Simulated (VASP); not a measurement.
# LuSi2Os2 (I4/mmm) in VASP: single point with r2SCAN

Aim: the single point of LuSi2Os2 with r2SCAN.

Everything below comes from runs of VASP 6.6.1. Logs are shortened: lines on timing, memory, paths and dates and some standing lists are left out, and cuts for length are marked.

**1. The cell of the first run**

The structure is tetragonal, space group I4/mmm (No. 139). Conventional cell: a = 4.105 Å, b = 4.105 Å, c = 9.538 Å, α = 90.00°, β = 90.00°, γ = 90.00°. Os (site symmetry -4m2) has 4 Si at 2.37 Å and 4 Os at 2.90 Å and 4 Lu at 3.15 Å within 3.2 Å. Lu (site symmetry 4/mmm) has 10 Si at 3.14 to 3.58 Å and 8 Os at 3.15 Å and 4 Lu at 4.10 Å within 4.2 Å. Si (site symmetry 4mm) has 4 Os at 2.37 Å and 1 Si at 2.38 Å and 4 Lu at 3.14 Å within 3.2 Å.

**2. Single point, r2SCAN**

Input file POSCAR:

```
LuSi2Os2
1.0
    0.0000000000      4.1045190000      0.0000000000
    4.1045190000      0.0000000000      0.0000000000
    2.0522590000      2.0522590000     -4.7690610000
Os Lu Si
2 1 2
Direct
    0.7500000000      0.2500000000      0.5000000000
    0.2500000000      0.7500000000      0.5000000000
    0.0000000000      0.0000000000      0.0000000000
    0.3750000000      0.3750000000      0.2500000000
    0.6250000000      0.6250000000      0.7500000000
```

Input file INCAR.step1:

```
SYSTEM = LuSi2Os2
PREC = Accurate
ENCUT = 620
ISMEAR = -1
SIGMA = 0.1
LREAL = .False.
LASPH = .True.
NELM = 120
NBANDS = 40
GGA = PE
ALGO = Normal
EDIFF = 1E-5
LWAVE = .True.
LCHARG = .False.
GGA_COMPAT = .False.
```

Input file INCAR.step2:

```
SYSTEM = LuSi2Os2
PREC = Accurate
ENCUT = 620
EDIFF = 1E-6
ISMEAR = -1
SIGMA = 0.1
LREAL = .False.
LASPH = .True.
NELM = 120
ALGO = Normal
ISIF = 2
LWAVE = .False.
LCHARG = .False.
METAGGA = R2SCAN
LMIXTAU = .True.
NBANDS = 40
ISTART = 1
GGA_COMPAT = .False.
```

Input file KPOINTS:

```
regular mesh
0
Gamma
  8 8 8
  0 0 0
```

Potentials or basis: VASP PAW PBE potentials, release 64 (Os_sv_GW, Lu, Si).

On the command line:

```sh
> cat potpaw_PBE.64/Os_sv_GW/POTCAR potpaw_PBE.64/Lu/POTCAR potpaw_PBE.64/Si/POTCAR > POTCAR
> cp INCAR.step1 INCAR
> mpirun -np 1 vasp_std > vasp.out
> cp INCAR.step2 INCAR
> mpirun -np 1 vasp_std > vasp.out
```

OUTCAR:

```text
SYSTEM = LuSi2Os2
   PREC = Accurate
   ENCUT = 620
   EDIFF = 1E-6
   ISMEAR = -1
   LREAL = .False.
   LASPH = .True.
   NELM = 120
   ISIF = 2
   METAGGA = R2SCAN
   ISTART = 1

 ion  position               nearest neighbor table
   1  0.750  0.250  0.500-   4 2.37   5 2.37   4 2.37   5 2.37   2 2.90   2 2.90   2 2.90   2 2.90
                             3 3.15   3 3.15   3 3.15   3 3.15
   2  0.250  0.750  0.500-   4 2.37   5 2.37   4 2.37   5 2.37   1 2.90   1 2.90   1 2.90   1 2.90
                             3 3.15   3 3.15   3 3.15   3 3.15
   3  0.000  0.000  0.000-   4 3.14   5 3.14   5 3.14   5 3.14   4 3.14   4 3.14   5 3.14   4 3.14
                             2 3.15   1 3.15   2 3.15   1 3.15   1 3.15   2 3.15   2 3.15   1 3.15
   4  0.375  0.375  0.250-   1 2.37   2 2.37   2 2.37   1 2.37   5 2.38   3 3.14   3 3.14   3 3.14
                             3 3.14
   5  0.625  0.625  0.750-   1 2.37   2 2.37   2 2.37   1 2.37   4 2.38   3 3.14   3 3.14   3 3.14
                             3 3.14

  LATTYP: Found a body centered tetragonal cell.
 ALAT       =     4.1045190000
 C/A-ratio  =     2.3238099275

  Lattice vectors:

 A1 = (  -2.0522590000,   2.0522600000,   4.7690610000)
 A2 = (   2.0522600000,  -2.0522590000,   4.7690610000)
 A3 = (   2.0522590000,   2.0522590000,  -4.7690610000)

Analysis of symmetry for initial positions (statically):
=====================================================================
 Subroutine PRICEL returns:
 Original cell was already a primitive cell.

 Routine SETGRP: Setting up the symmetry group for a
 body centered tetragonal supercell.

 Subroutine GETGRP returns: Found 16 space group operations
 (whereof 16 operations were pure point group operations)
 out of a pool of 16 trial point group operations.

The static configuration has the point symmetry D_4h.

Analysis of symmetry for dynamics (positions and initial velocities):
=====================================================================
 Subroutine PRICEL returns:
 Original cell was already a primitive cell.

 Routine SETGRP: Setting up the symmetry group for a
 body centered tetragonal supercell.

 Subroutine GETGRP returns: Found 16 space group operations
 (whereof 16 operations were pure point group operations)
 out of a pool of 16 trial point group operations.

The dynamic configuration has the point symmetry D_4h.

 Subroutine INISYM returns: Found 16 space group operations
 (whereof 16 operations are pure point group operations),
 and found     1 'primitive' translations

----------------------------------------------------------------------------------------

                                     Primitive cell

  volume of cell :      80.3447

  direct lattice vectors                    reciprocal lattice vectors
     0.000000000  4.104519000  0.000000000     0.000000000  0.243633907  0.104842416
     4.104519000  0.000000000  0.000000000     0.243633907  0.000000000  0.104842416
     2.052259000  2.052259000 -4.769061000     0.000000000  0.000000000 -0.209684883

  length of vectors
     4.104519000  4.104519000  5.582783968     0.265234637  0.265234637  0.209684883

  position of ions in fractional coordinates (direct lattice)
     0.750000000  0.250000000  0.500000000
     0.250000000  0.750000000  0.500000000
     0.000000000  0.000000000  0.000000000
     0.375000000  0.375000000  0.250000000
     0.625000000  0.625000000  0.750000000

  ion indices of the primitive-cell ions
   primitive index   ion index
                 1           1
                 2           2
                 3           3
                 4           4
                 5           5

----------------------------------------------------------------------------------------

 KPOINTS: regular mesh

Automatic generation of k-mesh.
 Grid dimensions read from file:
 generate k-points for:    8    8    8

 Generating k-lattice:

  Cartesian coordinates                     Fractional coordinates (reciprocal lattice)
     0.000000000  0.030454238  0.013105302     0.125000000  0.000000000  0.000000000
     0.030454238  0.000000000  0.013105302     0.000000000  0.125000000  0.000000000
     0.000000000  0.000000000 -0.026210610     0.000000000  0.000000000  0.125000000

  Length of vectors
     0.033154330  0.033154330  0.026210610

  Shift w.r.t. Gamma in fractional coordinates (k-lattice)
     0.000000000  0.000000000  0.000000000

 Subroutine IBZKPT returns following result:
 ===========================================

 Found     59 irreducible k-points:

 Following reciprocal coordinates:
            Coordinates               Weight
  0.000000  0.000000  0.000000      1.000000
  0.125000  0.000000  0.000000      8.000000
  0.250000  0.000000  0.000000      8.000000
  0.375000  0.000000  0.000000      8.000000
  0.500000  0.000000  0.000000      4.000000
  0.125000  0.125000  0.000000      8.000000
[... 16 lines left out ...]
  0.250000  0.000000  0.125000      4.000000
  0.375000  0.000000  0.125000      8.000000
 [... further k-points ...]
   k-points           NKPTS =     59   k-points in BZ     NKDIM =     59   number of bands    NBANDS=     40
   number of dos      NEDOS =    301   number of ions     NIONS =      5
   total plane-waves  NPLWV =  62208
   dimension x,y,z NGX =    36 NGY =   36 NGZ =   48
   dimension x,y,z NGXF=    72 NGYF=   72 NGZF=   96
   ions per type =               2   1   2
   NGX,Y,Z   is equivalent  to a cutoff of  14.58, 14.58, 14.29 a.u.
   NGXF,Y,Z  is equivalent  to a cutoff of  29.16, 29.16, 28.59 a.u.
 SYSTEM =  LuSi2Os2
   PREC   = accura    normal or accurate (medium, high low for compatibility)
   ISTART =      1    job   : 0-new  1-cont  2-samecut
   ICHARG =      0    charge: 1-file 2-atom 10-const
   ISPIN  =      1    spin polarized calculation?
   LNONCOLLINEAR =      F non collinear calculations
   LSORBIT =      F    spin-orbit coupling
   LASPH  =      T    aspherical Exc in radial PAW
   ENCUT  =  620.0 eV  45.57 Ry    6.75 a.u.   8.33  8.33 11.33*2*pi/ulx,y,z
   NELM   =    120;   NELMIN=  2; NELMDL=  0     # of ELM steps
   EDIFF  = 0.1E-05   stopping-criterion for ELM
   LREAL  =      F    real-space projection
   EDIFFG = 0.1E-04   stopping-criterion for IOM
   NSW    =      0    number of steps for IOM
   IBRION =     -1    ionic relax: 0-MD 1-quasi-New 2-CG
   NFREE  =      0    steps in history (QN), initial steepest desc. (CG)
   ISIF   =      2    stress and relaxation
   ISYM   =      2    0-nonsym 1-usesym 2-fastsym
   POTIM  = 0.5000    time-step for ionic-motion
   TEBEG  =    0.0;   TEEND  =   0.0 temperature during run
   PSTRESS=    0.0 pullay stress
   NELECT =      65.0000    total number of electrons
   NUPDOWN=      -1.0000    fix difference up-down
   EMIN   =  10.00;   EMAX   =-10.00  energy-range for DOS
   EFERMI =   0.00;   METHOD = LEGACY
   ISMEAR =    -1;   SIGMA  =   0.10  broadening in eV -4-tet -1-fermi 0-gaus
   EFERMI_NEDOS =   21; number of points for ismear=-14 and -15
   IALGO  =     38    algorithm
   IMIX   =      4    mixing-type and parameters
     AMIX     =   0.40;   BMIX     =  1.00
     AMIX_MAG =   1.60;   BMIX_MAG =  1.00
  volume/ion in A,a.u.               =      16.07       108.44
  Fermi-wavevector in a.u.,A,eV,Ry     =   1.525434  2.882653 31.660070  2.326949
  Thomas-Fermi vector in A             =   2.633605
   LORBIT       =      0    0 simple, 1 ext, 2 COOP (PROOUT), +10 PAW based schemes
   METAGGA = R2SCAN    functional components
   LHFCALC =     F    Hartree Fock is set to
   AEXX    =    0.0000 exact exchange contribution
   IVDW    =     0    specifies the selected vdW correction
   LEPSILON=     F    determine dielectric tensor
   LRPA    =     F    only Hartree local field effects (RPA)
 non-spin polarized calculation
  energy-cutoff  :      620.00
  volume of cell :       80.34
 maximum number of plane-waves:      2842
 NGX is ok and might be reduce to    36
   NGX = 17   NGY = 17   NGZ = 23

 number of electron      65.0000009 magnetization

 Free energy of the ion-electron system (eV)
  ---------------------------------------------------
  ext. energy  EPLUGINS =         0.00000000
  ---------------------------------------------------
  free energy    TOTEN  =      -167.52737248 eV

  energy without entropy =     -167.43673908  energy(sigma->0) =     -167.48205578

 E-fermi :   8.6872     XC(G=0): -13.4357

 val. band max:        8.6629989671   @ k =   0.3750   0.2500   0.0000
 cond. band min:       8.6881427172   @ k =   0.2500   0.0000   0.1250
 fundamental gap:      0.0251437501
 Fermi energy:         8.6871509791

 k-point     1 :       0.0000    0.0000    0.0000
  band No.  band energies     occupation
      1     -78.7669      2.00000
      2     -78.7364      2.00000
      3     -49.0910      2.00000
      4     -37.7971      2.00000
      5     -37.7971      2.00000
      6     -37.5445      2.00000
[... 32 lines left out ...]
     39      13.3137      0.00000
     40      13.5054      0.00000

 k-point     2 :       0.1250    0.0000    0.0000
  band No.  band energies     occupation
      1     -78.7659      2.00000
      2     -78.7377      2.00000
      3     -49.0909      2.00000
      4     -37.7875      2.00000
      5     -37.7864      2.00000
      6     -37.5418      2.00000
[... 32 lines left out ...]
     39      13.6652      0.00000
     40      14.2645      0.00000

 k-point     3 :       0.2500    0.0000    0.0000
  band No.  band energies     occupation
      1     -78.7624      2.00000
      2     -78.7408      2.00000
      3     -49.0907      2.00000
      4     -37.7588      2.00000
      5     -37.7553      2.00000
      6     -37.5531      2.00000
[... 32 lines left out ...]
     39      14.6373      0.00000
     40      14.9137      0.00000

 k-point     4 :       0.3750    0.0000    0.0000
  band No.  band energies     occupation
      1     -78.7574      2.00000
      2     -78.7458      2.00000
      3     -49.0904      2.00000
      4     -37.7146      2.00000
      5     -37.7085      2.00000
      6     -37.6033      2.00000
[... 32 lines left out ...]
     39      14.5567      0.00000
     40      14.6733      0.00000
[... 772 lines left out ...]
     39      13.3489      0.00000
     40      13.7641      0.00000

 k-point    23 :       0.2500    0.0000    0.1250
  band No.  band energies     occupation
      1     -78.7625      2.00000
      2     -78.7409      2.00000
      3     -49.0906      2.00000
      4     -37.7588      2.00000
      5     -37.7553      2.00000
      6     -37.5531      2.00000
[... 32 lines left out ...]
     39      14.7334      0.00000
     40      14.9191      0.00000

 k-point    24 :       0.3750    0.0000    0.1250
  band No.  band energies     occupation
      1     -78.7575      2.00000
      2     -78.7458      2.00000
      3     -49.0904      2.00000
      4     -37.7147      2.00000
      5     -37.7085      2.00000
      6     -37.6033      2.00000
[... 32 lines left out ...]
     39      14.6645      0.00000
     40      15.4116      0.00000

 [... further k-points ...]
[... 5 lines left out ...]
  --------------------------------------------------------------------------------------
  -------------------------------------------------------------------------------------
  Total        1.2774128      1.2774128      0.5966684      0.0000000      0.0000001      0.0000001
  in kB       25.4732532     25.4732532     11.8983346      0.0000000      0.0000012      0.0000012
  external PRESSURE =      20.9482803 kB  Pullay stress =       0.0000000 kB

 VOLUME and BASIS-vectors are now :
 -----------------------------------------------------------------------------
  energy-cutoff  :      620.00
  volume of cell :       80.34
      direct lattice vectors                 reciprocal lattice vectors
     0.000000000  4.104519000  0.000000000     0.000000000  0.243633907  0.104842416
     4.104519000  0.000000000  0.000000000     0.243633907  0.000000000  0.104842416
     2.052259000  2.052259000 -4.769061000     0.000000000  0.000000000 -0.209684883

 POSITION                                       TOTAL-FORCE (eV/Angst)
 -----------------------------------------------------------------------------------
      2.05226      4.10452     -2.38453        -0.000000      0.000000      0.000000
      4.10452      2.05226     -2.38453         0.000000     -0.000000      0.000000
      0.00000      0.00000      0.00000         0.000000      0.000000      0.000000
      2.05226      2.05226     -1.19227        -0.000000     -0.000000     -0.215502
      4.10452      4.10452     -3.57680         0.000000      0.000000      0.215502
 -----------------------------------------------------------------------------------
    total drift:                               -0.000000      0.000000     -0.000000

  FREE ENERGIE OF THE ION-ELECTRON SYSTEM (eV)
  ---------------------------------------------------
  free  energy   TOTEN  =      -167.5273724835 eV

  energy  without entropy=     -167.4367390789  energy(sigma->0) =     -167.48205578
```

It took 30 min on 1 thread of Intel Xeon Platinum 8259CL at 2.50GHz (Skylake/Cascade Lake), shared host; peak memory 0.44 GiB.

Results:

* Free energy: -167.5274 eV
* Pressure: 2.1 GPa
* Largest force: 0.216 eV/Å
* Band gap on the k mesh: zero (an odd number of electrons rules out a gap without spin polarisation)

Forces on the atoms (eV/Å):
```
Os   0.000  0.000  0.000
Os   0.000  0.000  0.000
Lu   0.000  0.000  0.000
Si   0.000  0.000 -0.216
Si   0.000  0.000  0.216
```

Stress tensor (GPa, compression positive):
```
2.55 0.00 0.00
0.00 2.55 0.00
0.00 0.00 1.19
```

Levels at points of the mesh, in eV from the Fermi level:
```tsv
k point	band 30	band 31	band 32	band 33	band 34	band 35
(0.00, 0.00, 0.00)	-1.11	-0.32	-0.32	-0.17	0.50	2.73
(0.50, 0.00, 0.00)	-2.14	-2.00	-1.08	-0.31	1.10	2.89
(0.50, 0.50, 0.00)	-2.40	-1.24	-0.68	-0.51	-0.34	2.77
(0.00, 0.00, 0.50)	0.42	0.47	0.47	0.64	2.73	2.94
```

Caveat: the PAW data sets were made with another functional, which shifts forces and pressure a little; spin-orbit coupling is left out, which moves the levels of the heavy elements.

The gap in the log of VASP goes by the Fermi energy; the results here count the filled bands.